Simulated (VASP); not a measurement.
# A slab model of a single sheet of MgCr2S4

Wanted: how a single sheet of MgCr2S4 relaxes, and what it costs to take an electron out.

Calculated with VASP 6.6.1; LDA, spin-polarised from a ferromagnetic start; plane waves and PAW (S, Cr, Mg).

This is a report of a sequence of runs, with most program output left out.

### Step 1. Starting point

The cell holds 7 atoms: 4 S, 2 Cr and 1 Mg. Its edges and angles: a = 3.508 Å, b = 3.508 Å, c = 23.658 Å, α = 90.0°, β = 90.0°, γ = 120.0°. It derives from MgCr2S4. 1 sheet cut from a layered arrangement of the crystal. Vacuum lies along c.

Coordinates:

```xyz
7
Lattice="3.5081 0.0000 0.0000 -1.7541 3.0381 0.0000 0.0000 0.0000 23.6581" Properties=species:S:1:pos:R:3
S     1.7541    1.0127   16.1581
S     0.0000    2.0254   13.4128
S     1.7541    1.0127   10.2453
S     0.0000    2.0254    7.5000
Cr    0.0000    0.0000   14.9659
Cr    0.0000    0.0000    8.6923
Mg    0.0000    0.0000   11.8291
```

### Step 2. Surface relaxation

All atoms relax at the fixed cell.

The input, INCAR:

```
SYSTEM = MgCr2S4
PREC = Normal
ENCUT = 300
EDIFF = 1E-05
NELM = 120
ISMEAR = 0
SIGMA = 0.05
LREAL = .FALSE.
ALGO = Fast
GGA = CA
NBANDS = 33
ISPIN = 2
MAGMOM = 0 0 0 0 3 3 0
LMAXMIX = 4
LORBIT = 11
LWAVE = .FALSE.
LCHARG = .FALSE.
KPAR = 4
IBRION = 2
NSW = 40
ISIF = 2
EDIFFG = -0.03
POTIM = 0.4
MAXMIX = 40
IDIPOL = 3
LDIPOL = .TRUE.
DIPOL = 0.5 0.5 0.5
```

The input, POSCAR:

```
MgCr2S4
1.0
    3.5081081600      0.0000000000      0.0000000000
   -1.7540540800      3.0381107860      0.0000000000
    0.0000000000      0.0000000000     23.6581088513
S Cr Mg
4 2 1
Direct
    0.6666666670      0.3333333330      0.6829839590
    0.3333333330      0.6666666670      0.5669423620
    0.6666666670      0.3333333330      0.4330576380
    0.3333333330      0.6666666670      0.3170160410
    0.0000000000      0.0000000000      0.6325889180
    0.0000000000      0.0000000000      0.3674110820
    0.0000000000      0.0000000000      0.5000000000
```

The input, KPOINTS:

```
Automatic mesh
0
Gamma
9 9 1
0 0 0
```

Potentials, in the order of the species: S, Cr and Mg (LDA family, release 64).

Launch:

```console
mpirun -np 4 vasp_std
```

The job ended after 2 min (4 MPI ranks of AMD EPYC 7R43, shared host; peak memory 0.72 GiB).

The magnetic state follows from one typed start and may not be the lowest. The gap is read on the k-mesh alone, so it is an upper bound where the band edges lie off the mesh. The data set Cr keeps the semicore shell frozen, which is cheaper and a little less accurate. The run keeps the 12 symmetry operations of its start, so it cannot find a distortion of lower symmetry.

Step by step:

| step | energy less that of the first step (eV) | largest force (eV/Å) |
| --- | --- | --- |
| 1 | 0.0000 | 0.7175 |
| 2 | -0.0351 | 0.4294 |
| 3 | -0.0522 | 0.4521 |
| 4 | -0.0703 | 0.2997 |
| 5 | -0.0874 | 0.3259 |
| 6 | -0.1054 | 0.2444 |
| 7 | -0.1283 | 0.1025 |
| 8 | -0.1130 | 0.3237 |
| 9 | -0.1326 | 0.1390 |
| 10 | -0.1330 | 0.1170 |
| 11 | -0.1341 | 0.0304 |
| 12 | -0.1341 | 0.0348 |
| 13 | -0.1343 | 0.0062 |

The atoms that moved most (Å):

| atom | dx | dy | dz | length |
| --- | --- | --- | --- | --- |
| S4 | 0.000 | 0.000 | 0.210 | 0.210 |
| S1 | 0.000 | 0.000 | -0.210 | 0.210 |
| Cr6 | 0.000 | 0.000 | 0.146 | 0.146 |
| Cr5 | 0.000 | 0.000 | -0.146 | 0.146 |
| S2 | 0.000 | 0.000 | -0.049 | 0.049 |
| S3 | 0.000 | 0.000 | 0.049 | 0.049 |

The relaxed structure:

```
S Cr Mg
1.0
     3.50811    0.00000    0.00000
    -1.75405    3.03811    0.00000
     0.00000    0.00000   23.65811
S Cr Mg
4 2 1
Direct
  0.66667 0.33333 0.67412
  0.33333 0.66667 0.56488
  0.66667 0.33333 0.43512
  0.33333 0.66667 0.32588
  0.00000 0.00000 0.62642
  0.00000 0.00000 0.37358
  0.00000 0.00000 0.50000
```

This step gave:

| Item | Value |
| --- | --- |
| electronic cycles | 136 |
| electrons | 38 |
| free energy (TOTEN) | -46.99 eV |
| Fermi energy | -0.4745 eV |
| moment of the cell, from the last line of the log | 6.000 μB |
| labelled metallic, from the levels on this mesh | no |
| dipole moment | 0, 0, 0 e·Å |
| gap on the k-mesh | 0.6337 eV |
| least direct gap on the k-mesh | 0.8392 eV |

Spin moment in the PAW sphere by atom:

| atom | spin moment in the PAW sphere (μB) |
| --- | --- |
| S1 | -0.07 |
| S2 | 0.02 |
| S3 | 0.02 |
| S4 | -0.07 |
| Cr5 | 2.84 |
| Cr6 | 2.84 |
| Mg7 | 0.00 |

The run ended after 13 ionic steps, 0.134 eV below its first step, once the forces on the free atoms met EDIFFG = -0.03.

Only the dipole across the slab is computed (IDIPOL = 3); zeros along the plane are no results.

### Step 3. Vacuum level and density of states

A static run writes the electrostatic potential without exchange and correlation (LVHAR), which is flat in the vacuum and gives the level to count from. The dipole correction cancels the field that unlike faces would set up across the vacuum.

The input, INCAR:

```
SYSTEM = MgCr2S4
PREC = Normal
ENCUT = 300
EDIFF = 1E-06
NELM = 120
ISMEAR = 0
SIGMA = 0.05
LREAL = .FALSE.
ALGO = Fast
GGA = CA
NBANDS = 44
ISPIN = 2
MAGMOM = 0 0 0 0 3 3 0
LMAXMIX = 4
LORBIT = 11
LWAVE = .TRUE.
LCHARG = .TRUE.
IDIPOL = 3
LDIPOL = .TRUE.
DIPOL = 0.5 0.5 0.5
LVHAR = .TRUE.
LVACPOTAV = .TRUE.
LELF = .TRUE.
NEDOS = 1500
```

The input, POSCAR:

```
MgCr2S4
1.0
    3.5081081600      0.0000000000      0.0000000000
   -1.7540540800      3.0381107860      0.0000000000
    0.0000000000      0.0000000000     23.6581088513
S Cr Mg
4 2 1
Direct
    0.6666666670      0.3333333330      0.6741184454
    0.3333333330      0.6666666670      0.5648821919
    0.6666666670      0.3333333330      0.4351178081
    0.3333333330      0.6666666670      0.3258815546
    0.0000000000      0.0000000000      0.6264173434
    0.0000000000      0.0000000000      0.3735826566
    0.0000000000      0.0000000000      0.5000000000
```

KPOINTS is that of step 2.

The input, KPOINTS_OPT:

```
Line mode
14
Line-mode
Reciprocal
  0.00000000   0.00000000   0.00000000 GAMMA
  0.50000000   0.00000000   0.00000000 M

  0.50000000   0.00000000   0.00000000 M
  0.33333333   0.33333333   0.00000000 K

  0.33333333   0.33333333   0.00000000 K
  0.00000000   0.00000000   0.00000000 GAMMA
```

Launch:

```console
mpirun -np 4 vasp_std
```

Run time: 78 s. Hardware: 4 MPI ranks; peak memory 0.58 GiB.

With spin, VASP writes an ELF for each channel.

This step gave:

| Property | Result |
| --- | --- |
| electronic cycles | 27 |
| Fermi energy | -0.4755 eV |
| moment of the cell, from the last line of the log | 6 μB |
| least gap on mesh and path | 0.6257 eV |
| least direct gap on mesh and path | 0.7894 eV |
| vacuum levels | 5.363, 5.363 eV |
| ionisation potentials of the upper and lower face | 6.055, 6.055 eV |
| electron affinities of the upper and lower face | 5.429, 5.429 eV |

Spin up. The electronic bands at the labelled points (eV, zero at the valence-band top; v1 is the highest filled band, c1 the lowest empty one):

| point | v4 | v3 | v2 | v1 | c1 | c2 | c3 | c4 |
| --- | --- | --- | --- | --- | --- | --- | --- | --- |
| Γ | -1.00 | -1.00 | -0.28 | -0.27 | 2.19 | 2.19 | 2.31 | 2.31 |
| 0.46 of the way | -0.69 | -0.56 | -0.17 | -0.12 | 1.07 | 1.35 | 1.78 | 1.96 |
| M | -0.84 | -0.84 | -0.60 | -0.60 | 0.99 | 1.50 | 1.68 | 1.85 |
| 0.54 of the way | -0.84 | -0.76 | -0.40 | -0.37 | 0.77 | 1.10 | 1.42 | 1.69 |
| K | -0.80 | -0.80 | -0.34 | -0.34 | 0.76 | 0.76 | 1.59 | 1.59 |
| 0.46 of the way | -0.78 | -0.47 | -0.27 | -0.17 | 1.13 | 1.17 | 1.29 | 1.68 |
| Γ | -1.00 | -1.00 | -0.28 | -0.27 | 2.19 | 2.19 | 2.31 | 2.31 |

Of the projections kept (S, Cr, Mg), the largest for each band there; the rest of the weight can lie on other orbitals:

| point | v4 | v3 | v2 | v1 | c1 | c2 | c3 | c4 |
| --- | --- | --- | --- | --- | --- | --- | --- | --- |
| Γ | S 0.64 | S 0.64 | Cr 0.74 | Cr 0.71 | Cr 0.56 | Cr 0.56 | Cr 0.57 | Cr 0.57 |
| M | Cr 0.99 | Cr 0.99 | Cr 0.92 | Cr 0.92 | Cr 0.79 | Cr 0.67 | Cr 0.72 | Cr 0.64 |
| K | Cr 0.94 | Cr 0.94 | Cr 0.88 | Cr 0.88 | Cr 0.81 | Cr 0.81 | Cr 0.74 | Cr 0.74 |
| Γ | S 0.64 | S 0.64 | Cr 0.74 | Cr 0.71 | Cr 0.56 | Cr 0.56 | Cr 0.57 | Cr 0.57 |

The density of states has structure finer than the step of the table below, so its rows give means over 0.5 eV, whole bins alone (the curve runs from -12.0 to 8.56 eV). Peaks (eV: height): total up -4.84: 6.96, -0.96: 8.50, -0.73: 9.19, 1.67: 6.88; total down -4.53: 6.12, -3.13: 6.31, 1.51: 7.39, 1.67: 7.07; S s up 0.97: 0.139, 1.67: 0.184, 4.69: 0.187, 7.17: 0.131; S s down 3.14: 0.137, 4.92: 0.153, 5.85: 0.128, 6.55: 0.156; S p up -4.84: 2.36, -3.83: 2.02, -2.67: 1.76, -2.28: 1.67.

Means over bins of 0.077 eV. Density of states against energy, zero at the valence-band top; means over each step; 7 of 16 lines; values in states/eV/cell:

| energy (eV) | total up | total down | S s up | S s down | S p up | S p down | Cr s up |
| --- | --- | --- | --- | --- | --- | --- | --- |
| -7.5 | 0 | 0 | 0 | 0 | 0 | 0 | 0 |
| -7.0 | 0.00246 | 0 | 3.4e-5 | 0 | 7.3e-4 | 0 | 1.4e-4 |
| -6.5 | 1.05 | 0.294 | 0.0165 | 0.00388 | 0.320 | 0.0912 | 0.0666 |
| -6.0 | 1.93 | 2.28 | 0.0392 | 0.0480 | 0.596 | 0.731 | 0.0924 |
| -5.5 | 1.06 | 0.720 | 0.0162 | 0.0128 | 0.353 | 0.244 | 0.0816 |
| -5.0 | 2.94 | 1.56 | 0.0512 | 0.0280 | 1.00 | 0.569 | 0.132 |
| -4.5 | 1.82 | 2.96 | 0.0275 | 0.0516 | 0.613 | 1.12 | 0.0462 |
| -4.0 | 4.05 | 1.46 | 0.00948 | 0.0141 | 1.33 | 0.564 | 0.0251 |
| -3.5 | 3.15 | 3.10 | 0.0171 | 0.0102 | 1.08 | 1.25 | 0.0515 |
| -3.0 | 2.48 | 4.10 | 0.0138 | 0.0125 | 0.877 | 1.71 | 0.0393 |
| -2.5 | 4.07 | 2.17 | 0.0438 | 0.00717 | 1.42 | 0.939 | 0.0300 |
| -2.0 | 1.03 | 3.80 | 0.00496 | 0.0441 | 0.332 | 1.70 | 0.00457 |
| -1.5 | 0.513 | 1.07 | 0.00115 | 0.00568 | 0.128 | 0.526 | 0.00112 |
| -1.0 | 5.81 | 0.558 | 0.0324 | 0.00139 | 0.592 | 0.309 | 0.0711 |
| -0.5 | 4.64 | 0 | 0.0238 | 0 | 0.585 | 0 | 0.0364 |
| 0.0 | 1.56 | 0 | 0.00957 | 0 | 0.308 | 0 | 0.0189 |
| 0.5 | 0.168 | 0.638 | 0.00235 | 0.00588 | 0.0198 | 0.0436 | 2.7e-4 |
| 1.0 | 2.17 | 4.05 | 0.0590 | 0.0198 | 0.274 | 0.218 | 0.0146 |
| 1.5 | 4.33 | 5.53 | 0.0964 | 0.0336 | 0.889 | 0.238 | 0.0126 |
| 2.0 | 1.28 | 2.31 | 0.00875 | 0.0119 | 0.368 | 0.133 | 8.7e-4 |
| 2.5 | 0.0736 | 3.49 | 0 | 0.0720 | 0.0254 | 0.325 | 0 |
| 3.0 | 0 | 3.82 | 0 | 0.0761 | 0 | 0.554 | 0 |
| 3.5 | 0.144 | 0.223 | 0.00357 | 8.9e-4 | 0.00625 | 0.0525 | 0.00966 |
| 4.0 | 1.09 | 0.334 | 0.0332 | 0.00996 | 0.113 | 0.0222 | 0.0690 |
| 4.5 | 1.71 | 1.21 | 0.0823 | 0.0370 | 0.173 | 0.136 | 0.0974 |
| 5.0 | 1.25 | 1.78 | 0.0596 | 0.0792 | 0.132 | 0.185 | 0.0536 |
| 5.5 | 1.42 | 1.44 | 0.0650 | 0.0669 | 0.152 | 0.151 | 0.0493 |
| 6.0 | 2.27 | 1.94 | 0.0566 | 0.0621 | 0.174 | 0.179 | 0.0665 |
| 6.5 | 2.35 | 2.62 | 0.0552 | 0.0590 | 0.132 | 0.157 | 0.0527 |
| 7.0 | 2.74 | 1.97 | 0.0731 | 0.0403 | 0.200 | 0.144 | 0.141 |
| 7.5 | 3.40 | 3.03 | 0.0570 | 0.0617 | 0.217 | 0.188 | 0.160 |
| 8.0 | 3.03 | 3.59 | 0.0523 | 0.0569 | 0.222 | 0.224 | 0.101 |

Zero at the Fermi level. Planar average of the electrostatic potential against height:

| height (Å) | planar average of the electrostatic potential (eV) |
| --- | --- |
| 0.0 | 5.84 |
| 0.5 | 5.84 |
| 1.0 | 5.84 |
| 1.5 | 5.84 |
| 2.0 | 5.84 |
| 2.5 | 5.84 |
| 3.0 | 5.84 |
| 3.5 | 5.84 |
| 4.0 | 5.84 |
| 4.5 | 5.84 |
| 5.0 | 5.83 |
| 5.5 | 5.80 |
| 6.0 | 5.63 |
| 6.5 | 4.85 |
| 7.0 | 0.933 |
| 7.5 | -9.59 |
| 8.0 | -11.0 |
| 8.5 | -6.59 |
| 9.0 | -6.00 |
| 9.5 | -4.08 |
| 10.0 | -9.88 |
| 10.5 | -10.9 |
| 11.0 | -3.55 |
| 11.5 | -4.33 |
| 12.0 | -4.84 |
| 12.5 | -3.07 |
| 13.0 | -8.74 |
| 13.5 | -11.6 |
| 14.0 | -5.02 |
| 14.5 | -5.34 |
| 15.0 | -6.48 |
| 15.5 | -9.52 |
| 16.0 | -11.4 |
| 16.5 | -2.38 |
| 17.0 | 4.19 |
| 17.5 | 5.50 |
| 18.0 | 5.77 |
| 18.5 | 5.83 |
| 19.0 | 5.84 |
| 19.5 | 5.84 |
| 20.0 | 5.84 |
| 20.5 | 5.84 |
| 21.0 | 5.84 |
| 21.5 | 5.84 |
| 22.0 | 5.84 |
| 22.5 | 5.84 |
| 23.0 | 5.84 |
| 23.5 | 5.84 |

Density of states in the PAW spheres, an atom over height of the layer and energy from the Fermi level.

Ten even steps from '_' (0.00 states/eV) to '@' (2.37 states/eV), each cell a mean:
```
__::______::__
______________
__==______==__
__%%______%%__
..@@______@@..
__..______..__
......__......
--::..__..::--
----..__..----
----..__..----
----::__::----
::==::__::==::
..::::__::::..
..::::__::::..
..::::__::::..
____..__..____
____..__..____
__..::__::..__
____..__..____
______________
______________
______________
```
Columns: height of the layer (Å) from 7.7 to 15.9 (not evenly spaced); rows upwards: energy from the Fermi level (eV) from -7.9 to 0.5.

Spin down. Electronic bands along the path, in eV, zero at the valence-band top; v1 is the highest filled band, c1 the lowest empty one:

| point | v4 | v3 | v2 | v1 | c1 | c2 | c3 | c4 |
| --- | --- | --- | --- | --- | --- | --- | --- | --- |
| Γ | -1.18 | -1.18 | -1.01 | -1.01 | 0.81 | 0.81 | 0.82 | 0.82 |
| 0.46 of the way | -1.98 | -1.80 | -1.80 | -1.25 | 0.72 | 0.85 | 1.38 | 1.44 |
| M | -2.40 | -2.35 | -2.34 | -2.33 | 0.63 | 0.74 | 1.60 | 1.60 |
| 0.54 of the way | -2.91 | -2.88 | -2.08 | -2.05 | 0.96 | 1.05 | 1.42 | 1.48 |
| K | -3.32 | -3.11 | -1.99 | -1.99 | 1.17 | 1.20 | 1.25 | 1.25 |
| 0.46 of the way | -2.46 | -2.39 | -1.70 | -1.63 | 0.86 | 1.07 | 1.37 | 1.49 |
| Γ | -1.18 | -1.18 | -1.01 | -1.01 | 0.81 | 0.81 | 0.82 | 0.82 |

Of the projections kept (S, Cr, Mg), the largest for each band there; the rest of the weight can lie on other orbitals:

| point | v4 | v3 | v2 | v1 | c1 | c2 | c3 | c4 |
| --- | --- | --- | --- | --- | --- | --- | --- | --- |
| Γ | S 0.85 | S 0.85 | S 0.87 | S 0.87 | Cr 0.99 | Cr 0.99 | Cr 0.99 | Cr 0.99 |
| M | S 0.65 | S 0.63 | S 0.72 | S 0.73 | Cr 0.84 | Cr 0.86 | Cr 0.99 | Cr 1.00 |
| K | S 0.69 | S 0.73 | S 0.71 | S 0.71 | Cr 0.97 | Cr 0.98 | Cr 0.95 | Cr 0.95 |
| Γ | S 0.85 | S 0.85 | S 0.87 | S 0.87 | Cr 0.99 | Cr 0.99 | Cr 0.99 | Cr 0.99 |

Spin density in the ca plane at fractional y = 0.000, with atoms of Cr and Mg within 0.2 Å of it.

Ten even steps from '0' (0.0 e/Å³) to '9' (2.4 e/Å³), each cell a mean:
```
00000000000000000000003674100000000000147620
00000000000000000000000221000000000000012200
00000000000000000000000000000000000000000000
00000000000000000000000000000000000000000000
00000000000000000000000000000000000000000000
00000000000000000000000000000000000000000000
00000000000000000000000110000000000000001000
00000000000000000000001452000000000000025410
00000000000000000000004895100000000000269830
```
Columns run along c (16.0 Å, from fractional 0.01 to 0.69 of the cell), rows up along a (3.5 Å). Atoms in or near the plane, at fractional coordinates: Cr at (0.63, 0.00), Cr at (0.37, 0.00), Mg at (0.50, 0.00).

Valence density in the ca plane at fractional y = 0.000, with atoms of Cr and Mg within 0.2 Å of it. It is the smooth field of the valence electrons, not physical close to the nuclei.

Ten steps, logarithmic in the rise over the least value, from '0' (0.0 e/Å³) to '9' (3.3 e/Å³), each cell a mean:
```
00000000000000000012347998543321112334689974
00000000000000000012345776444332223344467654
00000000000000000123455444444433233444444455
00000000000000000134555434455543234555444455
00000000000000000134555434455543234555443455
00000000000000000124555444455443234455444455
00000000000000000123445554444432223444455554
00000000000000000012346887543322122334578864
00000000000000000012358998643321112334699974
```
Columns run along c (16.0 Å, from fractional 0.01 to 0.69 of the cell), rows up along a (3.5 Å). Atoms in or near the plane, at fractional coordinates: Cr at (0.63, 0.00), Cr at (0.37, 0.00), Mg at (0.50, 0.00).

Electrostatic potential energy in the ca plane at fractional y = 0.000, with atoms of Cr and Mg within 0.2 Å of it. With pseudopotentials it is smooth inside the atoms' cores, unlike the true potential.

Ten even steps from '0' (-29 eV) to '9' (5 eV), each cell a mean:
```
99999999999999999999862000478741014787400026
99999999999999999999875224688764346788632357
99999999999999999999887767888877777888876778
99999999999999999998778888877788888777888887
99999999999999999998778888877788888777888887
99999999999999999998878888887888788877888888
99999999999999999999886546788876567888754568
99999999999999999999873002578752125787510137
99999999999999999999861000478631014787300016
```
Columns run along c (16.0 Å, from fractional 0.01 to 0.69 of the cell; values clipped at the 3rd and 97th percentile), rows up along a (3.5 Å). Atoms in or near the plane, at fractional coordinates: Cr at (0.63, 0.00), Cr at (0.37, 0.00), Mg at (0.50, 0.00).

The map of layer states is cut here 0.5 eV above the Fermi level, so it leaves out the states above that.

The vacuum level lies 6.05 eV above the highest filled level at the upper face; both faces agree, as the slab has next to no dipole.

The program found no field-free point at its default tolerance, but its printed level agrees with the flat part of the planar average.

### Step 4. Tunnelling image, filled states within 1 eV

A partial density over this window, at constant height above the top atom, is the Tersoff-Hamann picture of a tunnelling image.

The input, INCAR:

```
SYSTEM = MgCr2S4
PREC = Normal
ENCUT = 300
EDIFF = 1E-05
NELM = 120
ISMEAR = 0
SIGMA = 0.05
LREAL = .FALSE.
ALGO = Fast
GGA = CA
NBANDS = 44
ISPIN = 2
MAGMOM = 0 0 0 0 3 3 0
LMAXMIX = 4
LWAVE = .FALSE.
LCHARG = .FALSE.
ISTART = 1
LPARD = .TRUE.
NBMOD = -2
EINT = -1.692 -0.672
LSEPB = .FALSE.
LSEPK = .FALSE.
```

POSCAR is that of step 3.

KPOINTS is that of step 3.

The WAVECAR or CHGCAR of an earlier step is read.

Launch:

```console
mpirun -np 4 vasp_std
```

Run time: 2.8 s. Hardware: 4 MPI ranks.

Local density of states in the window along a and b. Constant height, 2.5 Å above the top atom.

Ten even steps from '0' (1.03 × 1e-4 e/Å³) to '9' (5.69 × 1e-4 e/Å³), each cell a mean:
```
00000001111222222222211100000000
00000000111112222211111000000000
00000000011111111111000000000000
00000000000111110000000000000000
11000000000000000000000111111111
11111000000000000000111111122211
22111100000000000111122222222222
22211100000000011112233333443333
32211100000000111223344455554443
33221100000011122334455666665544
33211100000111223445667777766554
32211000001112334566788888776554
32211000011123345678899998876554
22110000011233456788999998876543
21100000112234567889999998765443
11000000112344567899999987654432
10000001122345667889998876543321
00000001122345667788877665433211
00000001122345566777666544322110
00000001122344555665554433211000
00000001122334444444433321110000
00000001112233333333322211000000
```
Columns: along a (fractional) from 0 to 0.969; rows upwards: along b (fractional) from 0 to 0.969.

Partial charge density in the ca plane at fractional y = 0.000, with atoms of Cr and Mg within 0.2 Å of it. It is the smooth field of the valence electrons, not physical close to the nuclei.

Values in units of 1e-1 Å⁻³, 5 rows by 16 columns, each cell a mean:
```
0.0 0.0 0.0 0.0 0.2 4.7 4.7 0.1 0.0 0.0 0.1 4.7 4.7 0.2 0.0 0.0
0.0 0.0 0.0 0.0 0.1 0.4 0.3 0.1 0.1 0.1 0.1 0.3 0.4 0.1 0.0 0.0
0.0 0.0 0.0 0.1 0.1 0.1 0.1 0.2 0.1 0.1 0.2 0.1 0.1 0.1 0.1 0.0
0.0 0.0 0.0 0.0 0.1 1.0 0.8 0.1 0.1 0.1 0.1 0.8 1.0 0.1 0.0 0.0
0.0 0.0 0.0 0.0 0.2 6.8 6.7 0.2 0.0 0.0 0.2 6.7 6.8 0.2 0.0 0.0
```
Columns run along c (16.0 Å, from fractional 0.13 to 0.81 of the cell), rows up along a (3.5 Å). Atoms in or near the plane, at fractional coordinates: Cr at (0.63, 0.00), Cr at (0.37, 0.00), Mg at (0.50, 0.00).

Shared out to the nearest atoms, the partial charge density (by size) has 74 % on Cr; its largest share on one atom is 37 % (Cr6), and it takes 3 of the 7 atoms to pass 80 %.

Between its 5th and 95th percentile the partial density varies by a factor of 4.4, which sets the contrast of the image.

(Part 1 of 2 ends here.)

[Lines on the potential files, build, host, timing and source positions are cut from VASP's logs without a mark.]

[Logs are printed without paths, hosts, clocks, repeated set-up lines and the standing remarks that a program may print on its own settings, such as how far it seeks lower states.]

[Hosts, paths, dates, database ids (printed as entryN), source tags and the programs' standing remarks are cut or masked in the printed files.]

[In band tables of VASP the shares of atoms and orbitals are scaled to a sum of 1 inside the atoms' spheres.]

[Runs that stopped without an error message from VASP are left out.]
